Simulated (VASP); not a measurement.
# H16C3 (a cell with a defect) in VASP: single point with PBE+D3(BJ)

Aim: the single point of H16C3 (a cell with a defect) with PBE+D3(BJ).

Program: VASP 6.6.1. These are calculated values, not measurements. Logs are shortened: lines on timing, memory, paths and dates and some standing lists are left out, and cuts for length are marked.

### Step 1. The cell of the first run

The cell holds a defect, 19 atoms: a = 6.538 Å, b = 6.538 Å, c = 6.538 Å, α = 60.00°, β = 60.00°, γ = 60.00°.

### Step 2. Single point, PBE+D3(BJ)

INCAR reads:

```
SYSTEM = H16C3
PREC     = Accurate       ! precision mode
ENCUT    = 520            ! plane-wave cutoff, eV
EDIFF    = 1E-6           ! SCF threshold, eV
ISMEAR   = 0              ! smearing method
SIGMA    = 0.05           ! smearing width, eV
LREAL    = .False.        ! projectors in reciprocal space
LASPH    = .True.         ! aspherical terms in the spheres
NELM     = 120            ! most SCF steps
ALGO     = Normal         ! electronic algorithm
ISIF     = 2              ! what is computed and relaxed
LWAVE    = .False.        ! write WAVECAR
LCHARG   = .False.        ! write CHGCAR
GGA      = PE             ! functional
IVDW     = 12             ! dispersion correction
NELECT   = 24.0         
NBANDS   = 29             ! bands
GGA_COMPAT= .False.
```

KPOINTS reads:

```
regular mesh
0
Gamma
  5 5 5
  0 0 0
```

POSCAR reads:

```
H16C3
1.0
    0.0000000000     -4.6231519590      4.6231519590
    4.6231519590     -4.6231519590      0.0000000000
    4.6231519590      0.0000000000      4.6231519590
H C
16 3
Direct
    0.4251279882      0.1916240039      0.1916240039
    0.7128443626      0.4290518791      0.4290518791
    0.9643887337      0.6785370888      0.6785370888
    0.1766615038      0.9411128321      0.9411128321
    0.1916240039      0.4251279882      0.1916240039
    0.4290518791      0.7128443626      0.4290518791
    0.6785370888      0.9643887337      0.6785370888
    0.9411128321      0.1766615038      0.9411128321
    0.1916240039      0.1916240039      0.1916240039
    0.4290518791      0.4290518791      0.4290518791
    0.6785370888      0.6785370888      0.6785370888
    0.9411128321      0.9411128321      0.9411128321
    0.9411128321      0.9411128321      0.1766615038
    0.1916240039      0.1916240039      0.4251279882
    0.4290518791      0.4290518791      0.7128443626
    0.6785370888      0.6785370888      0.9643887337
    0.1250000000      0.1250000000      0.1250000000
    0.5000000000      0.5000000000      0.5000000000
    0.7500000000      0.7500000000      0.7500000000
```

Potentials or basis: VASP PAW PBE potentials, release 64 (H, C).

On the command line:

```bash
cat potpaw_PBE.64/H/POTCAR potpaw_PBE.64/C/POTCAR > POTCAR
mpirun -np 1 vasp_std > vasp.out
```

OUTCAR:

```text
SYSTEM = H16C3
   PREC = Accurate
   ENCUT = 520
   EDIFF = 1E-6
   ISMEAR = 0
   LREAL = .False.
   LASPH = .True.
   NELM = 120
   ISIF = 2
   GGA = PE
   IVDW = 12
   NELECT = 24.0
 IVDW          = 12

 ion  position               nearest neighbor table
   1  0.425  0.192  0.192-
   2  0.713  0.429  0.429-  18 1.14
   3  0.964  0.679  0.679-  19 1.14
   4  0.177  0.941  0.941-
   5  0.192  0.425  0.192-
   6  0.429  0.713  0.429-  18 1.14
   7  0.679  0.964  0.679-  19 1.14
   8  0.941  0.177  0.941-
   9  0.192  0.192  0.192-  17 1.07
  10  0.429  0.429  0.429-  18 1.14
  11  0.679  0.679  0.679-  19 1.14
  12  0.941  0.941  0.941-
  13  0.941  0.941  0.177-
  14  0.192  0.192  0.425-
  15  0.429  0.429  0.713-  18 1.14
  16  0.679  0.679  0.964-  19 1.14
  17  0.125  0.125  0.125-   9 1.07
  18  0.500  0.500  0.500-   2 1.14   6 1.14  15 1.14  10 1.14
  19  0.750  0.750  0.750-  11 1.14   7 1.14   3 1.14  16 1.14

  LATTYP: Found a face centered cubic cell.
 ALAT       =     9.2463039180

  Lattice vectors:

 A1 = (   0.0000000000,  -4.6231519590,   4.6231519590)
 A2 = (   4.6231519590,  -4.6231519590,   0.0000000000)
 A3 = (   4.6231519590,   0.0000000000,   4.6231519590)

Analysis of symmetry for initial positions (statically):
=====================================================================
 Subroutine PRICEL returns:
 Original cell was already a primitive cell.

 Routine SETGRP: Setting up the symmetry group for a
 face centered cubic supercell.

 Subroutine GETGRP returns: Found  6 space group operations
 (whereof  6 operations were pure point group operations)
 out of a pool of 48 trial point group operations.

The static configuration has the point symmetry C_3v.

Analysis of symmetry for dynamics (positions and initial velocities):
=====================================================================
 Subroutine PRICEL returns:
 Original cell was already a primitive cell.

 Routine SETGRP: Setting up the symmetry group for a
 face centered cubic supercell.

 Subroutine GETGRP returns: Found  6 space group operations
 (whereof  6 operations were pure point group operations)
 out of a pool of 48 trial point group operations.

The dynamic configuration has the point symmetry C_3v.

 Subroutine INISYM returns: Found  6 space group operations
 (whereof  6 operations are pure point group operations),
 and found     1 'primitive' translations

----------------------------------------------------------------------------------------

                                     Primitive cell

  volume of cell :     197.6262

  direct lattice vectors                    reciprocal lattice vectors
     0.000000000 -4.623151959  4.623151959    -0.108151323 -0.108151323  0.108151323
     4.623151959 -4.623151959  0.000000000     0.108151323 -0.108151323 -0.108151323
     4.623151959  0.000000000  4.623151959     0.108151323  0.108151323  0.108151323

  length of vectors
     6.538124201  6.538124201  6.538124201     0.187323586  0.187323586  0.187323586

  position of ions in fractional coordinates (direct lattice)
     0.425127988  0.191624004  0.191624004
     0.712844363  0.429051879  0.429051879
     0.964388734  0.678537089  0.678537089
     0.176661504  0.941112832  0.941112832
     0.191624004  0.425127988  0.191624004
     0.429051879  0.712844363  0.429051879
[... 11 lines left out ...]
     0.500000000  0.500000000  0.500000000
     0.750000000  0.750000000  0.750000000

  ion indices of the primitive-cell ions
   primitive index   ion index
                 1           1
                 2           2
                 3           3
                 4           4
                 5           5
                 6           6
[... 11 lines left out ...]
                18          18
                19          19

----------------------------------------------------------------------------------------

 KPOINTS: regular mesh

Automatic generation of k-mesh.
 Grid dimensions read from file:
 generate k-points for:    5    5    5

 Generating k-lattice:

  Cartesian coordinates                     Fractional coordinates (reciprocal lattice)
    -0.021630265 -0.021630265  0.021630265     0.200000000  0.000000000  0.000000000
     0.021630265 -0.021630265 -0.021630265     0.000000000  0.200000000  0.000000000
     0.021630265  0.021630265  0.021630265     0.000000000  0.000000000  0.200000000

  Length of vectors
     0.037464717  0.037464717  0.037464717

  Shift w.r.t. Gamma in fractional coordinates (k-lattice)
     0.000000000  0.000000000  0.000000000

 Subroutine IBZKPT returns following result:
 ===========================================

 Found     19 irreducible k-points:

 Following reciprocal coordinates:
            Coordinates               Weight
  0.000000  0.000000  0.000000      1.000000
  0.200000  0.000000  0.000000      6.000000
  0.200000  0.200000  0.200000      2.000000
  0.400000  0.000000  0.000000      6.000000
  0.400000  0.400000  0.400000      2.000000
  0.200000  0.200000  0.000000      6.000000
[... 11 lines left out ...]
 -0.400000  0.400000  0.200000     12.000000
  0.400000  0.200000 -0.200000     12.000000
   k-points           NKPTS =     19   k-points in BZ     NKDIM =     19   number of bands    NBANDS=     29
   number of dos      NEDOS =    301   number of ions     NIONS =     19
   total plane-waves  NPLWV = 125000
   dimension x,y,z NGX =    50 NGY =   50 NGZ =   50
   dimension x,y,z NGXF=   100 NGYF=  100 NGZF=  100
   ions per type =              16   3
   NGX,Y,Z   is equivalent  to a cutoff of  12.71, 12.71, 12.71 a.u.
   NGXF,Y,Z  is equivalent  to a cutoff of  25.43, 25.43, 25.43 a.u.
 SYSTEM =  H16C3
   PREC   = accura    normal or accurate (medium, high low for compatibility)
   ISTART =      0    job   : 0-new  1-cont  2-samecut
   ICHARG =      2    charge: 1-file 2-atom 10-const
   ISPIN  =      1    spin polarized calculation?
   LNONCOLLINEAR =      F non collinear calculations
   LSORBIT =      F    spin-orbit coupling
   LASPH  =      T    aspherical Exc in radial PAW
   ENCUT  =  520.0 eV  38.22 Ry    6.18 a.u.  12.16 12.16 12.16*2*pi/ulx,y,z
   NELM   =    120;   NELMIN=  2; NELMDL= -5     # of ELM steps
   EDIFF  = 0.1E-05   stopping-criterion for ELM
   LREAL  =      F    real-space projection
   EDIFFG = 0.1E-04   stopping-criterion for IOM
   NSW    =      0    number of steps for IOM
   IBRION =     -1    ionic relax: 0-MD 1-quasi-New 2-CG
   NFREE  =      0    steps in history (QN), initial steepest desc. (CG)
   ISIF   =      2    stress and relaxation
   ISYM   =      2    0-nonsym 1-usesym 2-fastsym
   POTIM  = 0.5000    time-step for ionic-motion
   TEBEG  =    0.0;   TEEND  =   0.0 temperature during run
   PSTRESS=    0.0 pullay stress
   NELECT =      24.0000    total number of electrons
   NUPDOWN=      -1.0000    fix difference up-down
   EMIN   =  10.00;   EMAX   =-10.00  energy-range for DOS
   EFERMI =   0.00;   METHOD = LEGACY
   ISMEAR =     0;   SIGMA  =   0.05  broadening in eV -4-tet -1-fermi 0-gaus
   EFERMI_NEDOS =   21; number of points for ismear=-14 and -15
   IALGO  =     38    algorithm
   IMIX   =      4    mixing-type and parameters
     AMIX     =   0.40;   BMIX     =  1.00
     AMIX_MAG =   1.60;   BMIX_MAG =  1.00
  volume/ion in A,a.u.               =      10.40        70.19
  Fermi-wavevector in a.u.,A,eV,Ry     =   0.810707  1.532013  8.942365  0.657245
  Thomas-Fermi vector in A             =   1.919932
   LORBIT       =      0    0 simple, 1 ext, 2 COOP (PROOUT), +10 PAW based schemes
   GGA     = PE    functional components
   LHFCALC =     F    Hartree Fock is set to
   AEXX    =    0.0000 exact exchange contribution
   IVDW    =    12    specifies the selected vdW correction
   LEPSILON=     F    determine dielectric tensor
   LRPA    =     F    only Hartree local field effects (RPA)
 non-spin polarized calculation
 Gauss-broadening in eV      SIGMA  =   0.05
  energy-cutoff  :      520.00
  volume of cell :      197.63
 maximum number of plane-waves:      5336
 NGX is ok and might be reduce to    50
   NGX = 25   NGY = 25   NGZ = 25

 number of electron      23.9999998 magnetization

 Free energy of the ion-electron system (eV)
  ---------------------------------------------------
  ext. energy  EPLUGINS =         0.00000000
  ---------------------------------------------------
  free energy    TOTEN  =       -50.45102724 eV

  energy without entropy =      -50.44573455  energy(sigma->0) =      -50.44838089

 E-fermi :  -5.3333     XC(G=0):  -5.9183

 val. band max:       -5.3819387333   @ k =   0.2000   0.2000  -0.4000
 cond. band min:      -5.2788630903   @ k =   0.2000   0.2000  -0.4000
 fundamental gap:      0.1030756430
 Fermi energy:        -5.3332889342

 k-point     1 :       0.0000    0.0000    0.0000
  band No.  band energies     occupation
      1     -16.0824      2.00000
      2     -13.5553      2.00000
      3     -13.2299      2.00000
      4     -12.1711      2.00000
      5      -9.3340      2.00000
      6      -6.2208      2.00000
[... 16 lines left out ...]
     23       5.8365      0.00000
     24       6.1605      0.00000

 k-point     2 :       0.2000    0.0000    0.0000
  band No.  band energies     occupation
      1     -16.0772      2.00000
      2     -13.5387      2.00000
      3     -13.2520      2.00000
      4     -12.1961      2.00000
      5      -9.2973      2.00000
      6      -6.3292      2.00000
[... 16 lines left out ...]
     23       5.8423      0.00000
     24       5.9883      0.00000
[... 430 lines left out ...]
     23       5.7614      0.00000
     24       6.0612      0.00000

 k-point    19 :       0.4000    0.2000   -0.2000
  band No.  band energies     occupation
      1     -16.0625      2.00000
      2     -13.4497      2.00000
      3     -13.3503      2.00000
      4     -12.2815      2.00000
      5      -9.1497      2.00000
      6      -6.4693      2.00000
[... 16 lines left out ...]
     23       5.4371      0.00000
     24       5.9980      0.00000
 [bands above 24 left out]

------------------------ aborting loop because EDIFF is reached ----------------------------------------

 Edisp (eV)   -0.81827

 E8    (eV) :    -0.1638

  FORCE on cell =-STRESS in cart. coord.  units (eV):
  Direction    XX          YY          ZZ          XY          YZ          ZX
  --------------------------------------------------------------------------------------
  -------------------------------------------------------------------------------------
  Total     -20.01910   -20.01910   -20.01910    -5.38489    -5.38489     5.38489
  in kB    -162.29706  -162.29706  -162.29706   -43.65586   -43.65586    43.65586
  external pressure =     -162.30 kB  Pullay stress =        0.00 kB

 VOLUME and BASIS-vectors are now :
 -----------------------------------------------------------------------------
  energy-cutoff  :      520.00
  volume of cell :      197.63
      direct lattice vectors                 reciprocal lattice vectors
     0.000000000 -4.623151959  4.623151959    -0.108151323 -0.108151323  0.108151323
     4.623151959 -4.623151959  0.000000000     0.108151323 -0.108151323 -0.108151323
     4.623151959  0.000000000  4.623151959     0.108151323  0.108151323  0.108151323

 POSITION                                       TOTAL-FORCE (eV/Angst)
 -----------------------------------------------------------------------------------
      1.77181     -2.85134      2.85134         2.962127      0.589830     -0.589830
      3.96714     -5.27916      5.27916         0.183030     -0.047610      0.047610
      6.27396     -7.59550      7.59550         0.303640     -0.011707      0.011707
      8.70182     -5.16764      5.16764         0.672838      1.203035     -1.203035
      2.85134     -2.85134      1.77181        -0.589830      0.589830      2.962127
      5.27916     -5.27916      3.96714         0.047610     -0.047610      0.183030
[... 11 lines left out ...]
      4.62315     -4.62315      4.62315        -0.847225      0.847225     -0.847225
      6.93473     -6.93473      6.93473        -0.880475      0.880475     -0.880475
 -----------------------------------------------------------------------------------
    total drift:                               -0.000425      0.000425     -0.000425

  FREE ENERGIE OF THE ION-ELECTRON SYSTEM (eV)
  ---------------------------------------------------
  free  energy   TOTEN  =       -51.2692969514 eV

  energy  without entropy=      -51.2640042553  energy(sigma->0) =      -51.26665060
```

It took 7.3 min on 1 thread of Intel Xeon 8259CL, shared host; peak memory 0.39 GiB.

Results:

* Free energy: -51.2693 eV
* Largest force: 3.077 eV/Å
* Dispersion energy per atom: -0.043 eV

Forces on the atoms (eV/Å):
```
H    2.962  0.590 -0.590
H    0.183 -0.048  0.048
H    0.304 -0.012  0.012
H    0.673  1.203 -1.203
H   -0.590  0.590  2.962
H    0.048 -0.048  0.183
H    0.012 -0.012  0.304
H   -1.203  1.203  0.673
H    0.299 -0.299  0.299
H    0.486 -0.486  0.486
H    0.487 -0.487  0.487
H    1.012 -1.012  1.012
H   -1.203 -0.673 -1.203
H   -0.590 -2.962 -0.590
H    0.048 -0.183  0.048
H    0.012 -0.304  0.012
C   -1.211  1.211 -1.211
C   -0.847  0.847 -0.847
C   -0.880  0.880 -0.880
```

Caveat: the cell carries a net charge on a neutralising background, which shifts energy and pressure; the cell is charged against a uniform background, so pressure and absolute levels hang on convention.
